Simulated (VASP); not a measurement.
Wanted: the native input for a VASP 6.6.1 run.

| Item | Value |
| --- | --- |
| Task | single point |
| Functional | PBE |
| Potentials or basis | VASP PAW PBE potentials, release 64 (Be, S) |
| Cutoff | 520 eV |
| k mesh | 4 × 4 × 4 |
| Occupations | fermi-dirac, width 0.2241 eV |
| Spin | no spin polarisation |
| Dipole correction | no |
| Further INCAR settings | LREAL = Auto; ALGO = Fast; EDIFF = 1e-06; NBANDS = 46 |

The structure of BeS lies in POSCAR:

```
BeS
1.0
   -4.8777975280      4.8777975280      0.0000000000
   -4.8777975280      0.0000000000      4.8777975280
    0.0000000000      4.8777975280      4.8777975280
Be S
8 8
Direct
    0.0047231117      0.9838167708      0.0234218688
    0.5578959985      0.9399164975      0.0472775352
    0.9775266523      0.5582422854      0.0069396517
    0.9675980744      0.9916979915      0.4537892869
    0.4991172612      0.5259851285      0.9844812392
    0.4672274074      0.0133453723      0.5015180112
    0.9700336407      0.4504596125      0.6013846203
    0.4572262529      0.4506455858      0.6052956735
    0.6417724190      0.5711953664      0.1570896614
    0.1057531742      0.6470793027      0.1499970016
    0.6488427030      0.1247086372      0.1024178483
    0.6395013017      0.6166841570      0.5785854148
    0.1299223487      0.1570866090      0.1202483494
    0.1274496427      0.6478086064      0.6260836369
    0.5526916079      0.0856635182      0.6654232025
    0.1248700453      0.0885688931      0.6158988476
```

One way to write it, as run:

INCAR

```
SYSTEM = BeS
  PREC = Accurate
  ENCUT = 520
  EDIFF = 1E-6
  ISMEAR = -1
  SIGMA = 0.2241
  LREAL = Auto
  LASPH = .True.
  NELM = 100
  ALGO = Fast
  ISIF = 2
  LWAVE = .False.
  LCHARG = .False.
  GGA = PE
  NBANDS = 46
```

KPOINTS

```
regular mesh
0
Gamma
  4 4 4
  0 0 0
```

Potentials or basis: VASP PAW PBE potentials, release 64 (Be, S).

Run with:

```console
$ cat potpaw_PBE.64/Be/POTCAR potpaw_PBE.64/S/POTCAR > POTCAR
$ mpirun -np 1 vasp_std > vasp.out
```

It gave:

```json
{
 "Pressure": "2.8 GPa",
 "Largest force": "4.507 eV/Å",
 "Band gap on the k mesh": "1.98 eV, direct"
}
```

Caveat: forces of over 1 eV/Å show positions far from the minimum, so gaps and moduli don't describe the material at rest.

Wall time 8.9 min on 1 thread of Intel(R) Xeon(R) Platinum 8488C (Sapphire Rapids), with other jobs on the host, peak memory 0.51 GiB.
